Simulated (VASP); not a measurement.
KLuO3:

```
CELL_PARAMETERS angstrom
4.37563 0.00000 0.00000
0.00000 4.37563 0.00000
0.00000 0.00000 4.37563
ATOMIC_POSITIONS crystal
Lu 0.50000 0.50000 0.50000
K 0.00000 0.00000 0.00000
O 0.00000 0.50000 0.50000
O 0.50000 0.00000 0.50000
O 0.50000 0.50000 0.00000
```

The cell comes from a database or a generator and needn't be the stable form of this composition.

* Program: VASP 6.6.1
* Task: relaxation of cell and atoms
* Functional: r2SCAN
* Potentials or basis: VASP PAW PBE potentials, release 64 (Lu, K_sv, O)
* Cutoff: 600 eV
* k mesh: 6 × 6 × 6
* Occupations: gaussian, width 0.05 eV
* Spin: no spin polarisation

At the start: pressure -4.8 GPa; volume 16.76 Å³/atom.

Question: How do energy, volume and symmetry change on relaxing?

Answer: Over 4 steps the energy falls by 15.0 meV/atom and the volume is 15.75 Å³/atom (-6.0 %); space group Pm-3m (No. 221, to 0.05 Å).

Step by step:
```csv
step,energy change (eV),largest force (eV/Å),pressure (GPa),volume (Å³)
1,0.0000,0.0000,-4.78,83.78
2,-0.0720,0.0000,0.47,77.86
3,-0.0746,0.0000,0.23,78.53
4,-0.0749,0.0000,0.02,78.75
```

Final structure:
```
CELL_PARAMETERS angstrom
4.28631 0.00000 0.00000
0.00000 4.28631 0.00000
0.00000 0.00000 4.28631
ATOMIC_POSITIONS crystal
Lu 0.50000 0.50000 0.50000
K 0.00000 0.00000 0.00000
O 0.00000 0.50000 0.50000
O 0.50000 0.00000 0.50000
O 0.50000 0.50000 0.00000
```

Caveat: the PAW data sets were made with another functional, which shifts forces and pressure a little.

Run time: the r2SCAN cell relaxation behind this (5 atoms in its input) took 8.5 min on one MPI rank of Intel Xeon 6975P-C (Granite Rapids). The command was `mpirun -np 1 vasp_std > vasp.out`. The host was shared with other jobs, which can slow a run.
